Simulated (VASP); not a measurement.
# Al14SiN16 (a cell with a defect) in VASP: further runs, part 2 of 3

VASP 6.6.1. The steps go on from the part before.

### 4 Single point, LDA

Contents of INCAR:

```
SYSTEM = Al14SiN16
PREC = Accurate
ENCUT = 520
EDIFF = 1E-6
ISMEAR = -1
SIGMA = 0.01
LREAL = Auto
LASPH = .True.
NELM = 120
ALGO = Normal
ISIF = 2
LWAVE = .False.
LCHARG = .False.
GGA = CA
NELECT = 128.0
NBANDS = 84
GGA_COMPAT = .False.
```

Contents of KPOINTS:

```
Automatic mesh
0
Gamma
  1 1 1
  0.25 0.25 0.25
```

Contents of POSCAR:

```
Al14SiN16
1.0
    6.2595139100      0.0000000600      0.0000000000
   -3.1297570100      5.4208980300      0.0000000000
    0.0000000000      0.0000000000     10.0348065900
Si N Al
1 16 14
Direct
    0.3328241500      0.1664232900      0.2568995300
    0.3390644300      0.1604175000      0.4244662000
    0.1763115800      0.3227057200      0.1865893900
    0.3353740100      0.1637607500      0.9399572000
    0.1665398200      0.3324445800      0.7181031400
    0.3387649000      0.6826118200      0.4398364800
    0.1731121100      0.8446875800      0.1903492200
    0.3328874200      0.6737469400      0.9423049900
    0.1662767000      0.8349505000      0.6880157000
    0.8164589000      0.1601782200      0.4397788500
    0.6545741600      0.3261218200      0.1903260700
    0.8252409200      0.1660443400      0.9422669000
    0.6642990800      0.3327821300      0.6880313000
    0.8305883600      0.6687510700      0.4392745900
    0.6683999300      0.8306245800      0.1881074500
    0.8317817900      0.6672702800      0.9398185200
    0.6663308700      0.8324732100      0.6928767100
    0.3299127400      0.1692782100      0.7457784800
    0.1669440100      0.3320617600      0.9863686000
    0.3366015700      0.6626339400      0.2616115400
    0.1713989900      0.8354847400      0.4938477500
    0.3287888800      0.6627099100      0.7437619400
    0.1678657500      0.8354522100      0.9995104100
    0.8365008800      0.1625612000      0.2615538100
    0.6639953200      0.3278772200      0.4938400800
    0.8363050300      0.1701762300      0.7437504400
    0.6637029800      0.3312256700      0.9994963900
    0.8306130000      0.6686522000      0.2541282800
    0.6608359900      0.8381751800      0.4974946200
    0.8317893600      0.6673706200      0.7459497500
    0.6646073900      0.8343971700      1.0001447200
```

Potentials or basis: VASP PAW LDA potentials, release 64 (Si, N, Al).

Started as:

```
$ cat potpaw_LDA.64/Si/POTCAR potpaw_LDA.64/N/POTCAR potpaw_LDA.64/Al/POTCAR > POTCAR
$ mpirun -np 1 vasp_std > vasp.out
```

Run time: 6.4 min. Hardware: 1 thread of Intel Xeon Platinum 8259CL at 2.50GHz (Skylake/Cascade Lake), shared host; peak memory 0.4 GiB.

It converged, with:

```yaml
Free_energy: -241.2985 eV
Largest_force: 0.443 eV/Å
```

Forces on the atoms (eV/Å):
```
Si   0.055 -0.033  0.047
N    0.356 -0.210 -0.158
N   -0.053  0.037 -0.004
N    0.179 -0.104  0.062
N   -0.251  0.148  0.173
N    0.129  0.156 -0.175
N   -0.193  0.107  0.032
N    0.199 -0.106 -0.050
N   -0.160  0.087  0.104
N   -0.069 -0.183 -0.172
N   -0.192  0.112  0.034
N    0.193 -0.115 -0.045
N   -0.167  0.103  0.099
N    0.126 -0.078 -0.005
N   -0.140  0.085  0.008
N    0.162 -0.091  0.016
N   -0.191  0.123 -0.145
Al   0.141 -0.081  0.013
Al  -0.122  0.070  0.008
Al   0.122 -0.001  0.028
Al  -0.112  0.087  0.025
Al   0.114 -0.100 -0.002
Al  -0.094  0.092 -0.006
Al   0.063 -0.111  0.032
Al  -0.135  0.054  0.027
Al   0.147 -0.059 -0.001
Al  -0.129  0.036 -0.005
Al   0.075 -0.045  0.007
Al  -0.075  0.043  0.042
Al   0.152 -0.093 -0.010
Al  -0.129  0.072  0.021
```

Levels at points of the mesh, in eV from the Fermi level:
```csv
k point,band 62,band 63,band 64,band 65,band 66,band 67
"(0.25, 0.25, 0.25)",-1.35,-0.71,-0.46,3.27,3.51,3.89
```

Caveat: the k points lie up to 1.16 Å⁻¹ apart; the cell carries a net charge on a neutralising background, which shifts energy and pressure; the cell is charged against a uniform background, so pressure and absolute levels hang on convention.

### 5 Single point, LDA

Contents of INCAR:

```
SYSTEM = Al14SiN16
PREC = Accurate ; ENCUT = 520
EDIFF = 1E-6 ; ISMEAR = -1
SIGMA = 0.01 ; LREAL = Auto
LASPH = .True. ; NELM = 120
ALGO = Normal ; ISIF = 2
LWAVE = .False. ; LCHARG = .False.
GGA = CA ; NBANDS = 84
NELECT = 128.0 ; GGA_COMPAT = .False.
```

KPOINTS is that of step 4.

Contents of POSCAR:

```
Al14SiN16
1.0
    6.2595139100      0.0000000600      0.0000000000
   -3.1297570100      5.4208980300      0.0000000000
    0.0000000000      0.0000000000     10.0348065900
Si N Al
1 16 14
Direct
    0.1679653400      0.3310674000      0.4961778200
    0.3222571600      0.1766552700      0.4625827100
    0.1655395900      0.3338096700      0.1852086800
    0.3301026200      0.1689119700      0.9305299300
    0.1624199600      0.3366587300      0.6790597800
    0.3228679600      0.6516971600      0.4417194800
    0.1623668200      0.8168593300      0.1884219100
    0.3321565600      0.6688996700      0.9341579600
    0.1640519200      0.8286187000      0.6848429500
    0.8474896700      0.1762057800      0.4416830200
    0.6822160300      0.3365241200      0.1884147300
    0.8302250200      0.1669207300      0.9342138600
    0.6702550700      0.3348199400      0.6848818800
    0.8300554500      0.6686256700      0.4377413800
    0.6676380700      0.8313905700      0.1885331900
    0.8304479500      0.6685693300      0.9362581400
    0.6667087000      0.8324841000      0.6850248200
    0.3326103600      0.1663750800      0.7413887000
    0.1673701100      0.3318027500      1.0055244100
    0.3240223000      0.6562214900      0.2387681500
    0.1630167900      0.8376311100      0.4909700000
    0.3316962800      0.6701303300      0.7480492900
    0.1684875000      0.8387455400      1.0079565400
    0.8430840900      0.1750982700      0.2387382200
    0.6612772300      0.3358761800      0.4909764100
    0.8290378700      0.1674297800      0.7480894400
    0.6603288700      0.3305642900      1.0079601800
    0.8376789100      0.6612038300      0.2406293900
    0.6680066200      0.8311106400      0.4954064200
    0.8331279800      0.6658603200      0.7494233600
    0.6655001100      0.8335673900      0.9997306000
```

Potentials or basis: VASP PAW LDA potentials, release 64 (Si, N, Al).

Started as:

```
$ cat potpaw_LDA.64/Si/POTCAR potpaw_LDA.64/N/POTCAR potpaw_LDA.64/Al/POTCAR > POTCAR
$ mpirun -np 1 vasp_std > vasp.out
```

OUTCAR:

```text
SYSTEM = Al14SiN16
   PREC = Accurate
   ENCUT = 520
   EDIFF = 1E-6
   ISMEAR = -1
   LREAL = Auto
   LASPH = .True.
   NELM = 120
   ISIF = 2
   GGA = CA
   NELECT = 128.0

 ion  position               nearest neighbor table
   1  0.168  0.331  0.496-   2 1.71  10 1.82   6 1.82   5 1.84  18 3.04  25 3.07  21 3.07  26 3.13
                            22 3.13  24 3.13  20 3.13  29 3.13  29 3.13  21 3.19  25 3.19
   2  0.322  0.177  0.463-   1 1.71  25 1.86  21 1.86
   3  0.166  0.334  0.185-  19 1.80  20 1.83  24 1.83
   4  0.330  0.169  0.931-  18 1.90  19 1.92  23 1.95  27 1.95
   5  0.162  0.337  0.679-   1 1.84  26 1.94  22 1.94  18 1.95
   6  0.323  0.652  0.442-   1 1.82  21 1.94  29 1.95  20 2.04
   7  0.162  0.817  0.188-  23 1.82  20 1.82  28 1.84
   8  0.332  0.669  0.934-  22 1.87  31 1.92  23 1.95  19 1.96
   9  0.164  0.829  0.685-  22 1.88  30 1.91  18 1.92  21 1.95
  10  0.847  0.176  0.442-   1 1.82  25 1.94  29 1.95  24 2.04
  11  0.682  0.337  0.188-  27 1.81  24 1.82  28 1.84
  12  0.830  0.167  0.934-  26 1.87  31 1.92  27 1.95  19 1.96
  13  0.670  0.335  0.685-  26 1.88  30 1.91  18 1.92  25 1.95
  14  0.830  0.669  0.438-  29 1.85  25 1.88  21 1.88  28 1.98
  15  0.668  0.831  0.189-  31 1.89  28 1.92  20 1.93  24 1.93
  16  0.830  0.669  0.936-  30 1.88  31 1.90  27 1.97  23 1.97
[... 15 lines left out ...]
  25  0.661  0.336  0.491-   2 1.86  14 1.88  10 1.94  13 1.95  28 3.07   1 3.07  29 3.08  18 3.08
                            21 3.12  24 3.14  21 3.14  30 3.15  26 3.16  29 3.18   1 3.19
  26  0.829  0.167  0.748-  12 1.87  13 1.88  17 1.92   5 1.94  18 3.10  31 3.11  30 3.11  22 3.11
                            29 3.12   1 3.13  22 3.15  30 3.15  18 3.16  25 3.16  27 3.17  19 3.17
  27  0.660  0.331  0.008-  11 1.81   4 1.95  12 1.95  16 1.97  28 2.94  24 2.95  23 3.08  19 3.09
                            31 3.13  31 3.13  30 3.17  26 3.17  19 3.17  23 3.18  18 3.21
  28  0.838  0.661  0.241-   7 1.84  11 1.84  15 1.92  14 1.98  27 2.94  23 2.95  31 3.05  24 3.06
                            20 3.06  21 3.07  25 3.07  29 3.15  20 3.20  24 3.20
  29  0.668  0.831  0.495-  14 1.85  17 1.90  10 1.95   6 1.95  21 3.08  25 3.08  30 3.12  22 3.12
                            26 3.12   1 3.13   1 3.13  28 3.15  20 3.18  24 3.18  25 3.18  21 3.18
  30  0.833  0.666  0.749-  16 1.88   9 1.91  13 1.91  17 1.92  31 3.10  26 3.11  22 3.11  29 3.12
                            18 3.13  18 3.13  21 3.15  25 3.15  22 3.15  26 3.15  27 3.17  23 3.17
  31  0.666  0.834  1.000-  15 1.89  16 1.90  12 1.92   8 1.92  24 3.03  20 3.03  28 3.05  30 3.10
[... 211 lines left out ...]
 maximum number of plane-waves:      9148
 NGX is ok and might be reduce to    48
   NGX = 23   NGY = 23   NGZ = 37

 number of electron     128.0000001 magnetization

 Free energy of the ion-electron system (eV)
  ---------------------------------------------------
  ext. energy  EPLUGINS =         0.00000000
  ---------------------------------------------------
  free energy    TOTEN  =      -241.04713388 eV

  energy without entropy =     -241.04713388  energy(sigma->0) =     -241.04713388

 E-fermi :   7.3254     XC(G=0): -11.0749

 val. band max:        7.0205799848   @ k =   0.5000   0.2500   0.2500
 cond. band min:      10.2591384827   @ k =   0.2500   0.5000   0.2500
 fundamental gap:      3.2385584978
 Fermi energy:         7.3253949429

 k-point     1 :       0.2500    0.2500    0.2500
  band No.  band energies     occupation
      1     -10.0513      2.00000
      2      -9.2631      2.00000
      3      -8.8794      2.00000
      4      -8.7923      2.00000
      5      -8.4968      2.00000
      6      -8.1836      2.00000
[... 463 lines left out ...]
     75      12.1744      0.00000
     76      12.2615      0.00000
 [bands above 76 left out]

------------------------ aborting loop because EDIFF is reached ----------------------------------------

  FORCE on cell =-STRESS in cart. coord.  units (eV):
  Direction    XX          YY          ZZ          XY          YZ          ZX
  --------------------------------------------------------------------------------------
  -------------------------------------------------------------------------------------
  Total       -1.4648568     -3.4722639      4.8334189     -1.7328205      0.5205519     -0.9162673
  in kB       -6.8926287    -16.3381340     22.7428122     -8.1534857      2.4493667     -4.3113365
  external PRESSURE =      -0.1626502 kB  Pullay stress =       0.0000000 kB

 VOLUME and BASIS-vectors are now :
 -----------------------------------------------------------------------------
  energy-cutoff  :      520.00
  volume of cell :      340.50
      direct lattice vectors                 reciprocal lattice vectors
     6.259513910  0.000000060  0.000000000     0.159756813  0.092235641  0.000000000
    -3.129757010  5.420898030  0.000000000    -0.000000002  0.184471279  0.000000000
     0.000000000  0.000000000 10.034806590     0.000000000  0.000000000  0.099653141

 POSITION                                       TOTAL-FORCE (eV/Angst)
 -----------------------------------------------------------------------------------
      0.01522      1.79468      4.97905        -0.140751      0.086128      0.009347
      1.46429      0.95763      4.64193         0.112396     -0.064265      0.165648
     -0.00855      1.80955      1.85853        -0.395298      0.222643     -0.070613
      1.53763      0.91565      9.33769         0.171912     -0.097015     -0.030867
     -0.03699      1.82499      6.81423        -0.155465      0.091100     -0.040001
     -0.01866      3.53278      4.43257         0.225760     -0.135580      0.093547
[... 23 lines left out ...]
      3.13100      3.60956      7.52032         0.113939     -0.069920      0.009047
      1.55684      4.51868     10.03210        -0.080576      0.045977      0.012888
 -----------------------------------------------------------------------------------
    total drift:                                0.003286     -0.001661     -0.003519

  FREE ENERGIE OF THE ION-ELECTRON SYSTEM (eV)
  ---------------------------------------------------
  free  energy   TOTEN  =      -241.0471338828 eV

  energy  without entropy=     -241.0471338828  energy(sigma->0) =     -241.04713388
```

OSZICAR:

```text
N       E                     dE             d eps       ncg     rms          rms(c)
DAV:   1     0.552167605499E+03    0.55217E+03   -0.60473E+04  1008   0.138E+03
DAV:   2    -0.228043987710E+03   -0.78021E+03   -0.75335E+03  1272   0.269E+02
DAV:   3    -0.280822623926E+03   -0.52779E+02   -0.52424E+02  1208   0.748E+01
DAV:   4    -0.281683695032E+03   -0.86107E+00   -0.85792E+00  1240   0.100E+01
DAV:   5    -0.281701781528E+03   -0.18086E-01   -0.18064E-01  1200   0.143E+00    0.348E+01
DAV:   6    -0.242078390446E+03    0.39623E+02   -0.17655E+02  1152   0.375E+01    0.132E+01
DAV:   7    -0.241678779323E+03    0.39961E+00   -0.67205E+00  1272   0.842E+00    0.793E+00
DAV:   8    -0.241158278434E+03    0.52050E+00   -0.85219E-01  1224   0.344E+00    0.256E+00
DAV:   9    -0.241049570633E+03    0.10871E+00   -0.15762E-01  1344   0.200E+00    0.662E-01
DAV:  10    -0.241049718316E+03   -0.14768E-03   -0.68218E-02  1200   0.891E-01    0.532E-01
DAV:  11    -0.241048177096E+03    0.15412E-02   -0.98066E-03  1200   0.339E-01    0.224E-01
DAV:  12    -0.241047176775E+03    0.10003E-02   -0.17293E-03  1352   0.270E-01    0.578E-02
DAV:  13    -0.241047139236E+03    0.37539E-04   -0.10595E-03  1248   0.141E-01    0.340E-02
DAV:  14    -0.241047140066E+03   -0.82974E-06   -0.16227E-04  1200   0.473E-02    0.175E-02
DAV:  15    -0.241047135944E+03    0.41220E-05   -0.38485E-05  1264   0.228E-02    0.117E-02
DAV:  16    -0.241047133524E+03    0.24196E-05   -0.65844E-06  1120   0.165E-02    0.447E-03
DAV:  17    -0.241047133883E+03   -0.35878E-06   -0.97438E-06  1152   0.107E-02
   1 F= -.24104713E+03 E0= -.24104713E+03  d E =-.342046E-13
```

stdout:

```text
POSCAR found type information on POSCAR SiN Al
 POSCAR found :  3 types and      31 ions
 scaLAPACK will be used
 LDA part: xc-table for (Slater(with rela. corr.)+CA(PZ))
 , standard interpolation
 POSCAR, INCAR and KPOINTS ok, starting setup
 FFT: planning ... GRIDC
 FFT: planning ... GRID_SOFT
 FFT: planning ... GRID
 WAVECAR not read
 entering main loop
 the old and the new charge density differ
 old charge density:   126.00000 new  128.00000
    0.348E+01
```

It took 7 min on 1 thread of Intel Xeon Platinum 8259CL at 2.50GHz (Skylake/Cascade Lake), shared host; peak memory 0.4 GiB.

What came out:

| Property | Result |
| --- | --- |
| Free energy | -241.0471 eV |
| Largest force | 0.459 eV/Å |

Forces on the atoms (eV/Å):
```
Si  -0.141  0.086  0.009
N    0.112 -0.064  0.166
N   -0.395  0.223 -0.071
N    0.172 -0.097 -0.031
N   -0.155  0.091 -0.040
N    0.226 -0.136  0.094
N   -0.147 -0.141 -0.140
N    0.154 -0.078  0.013
N   -0.187  0.114 -0.012
N    0.219 -0.130  0.096
N    0.046  0.202 -0.140
N    0.145 -0.093  0.007
N   -0.183  0.113 -0.016
N    0.216 -0.108 -0.068
N   -0.142  0.087 -0.037
N    0.137 -0.079 -0.009
N   -0.165  0.091 -0.001
Al   0.109 -0.067  0.015
Al  -0.058  0.032  0.028
Al   0.136 -0.130  0.006
Al  -0.136  0.044  0.003
Al   0.087 -0.066  0.012
Al  -0.121  0.039  0.019
Al   0.179 -0.055  0.006
Al  -0.103  0.088  0.004
Al   0.097 -0.043  0.012
Al  -0.093  0.082  0.018
Al   0.099 -0.058  0.035
Al  -0.143  0.080 -0.001
Al   0.114 -0.070  0.009
Al  -0.081  0.046  0.013
```

Caveat: the k points lie up to 1.16 Å⁻¹ apart; the cell carries a net charge on a neutralising background, which shifts energy and pressure; the cell is charged against a uniform background, so pressure and absolute levels hang on convention.

[end of part 2 of 3]
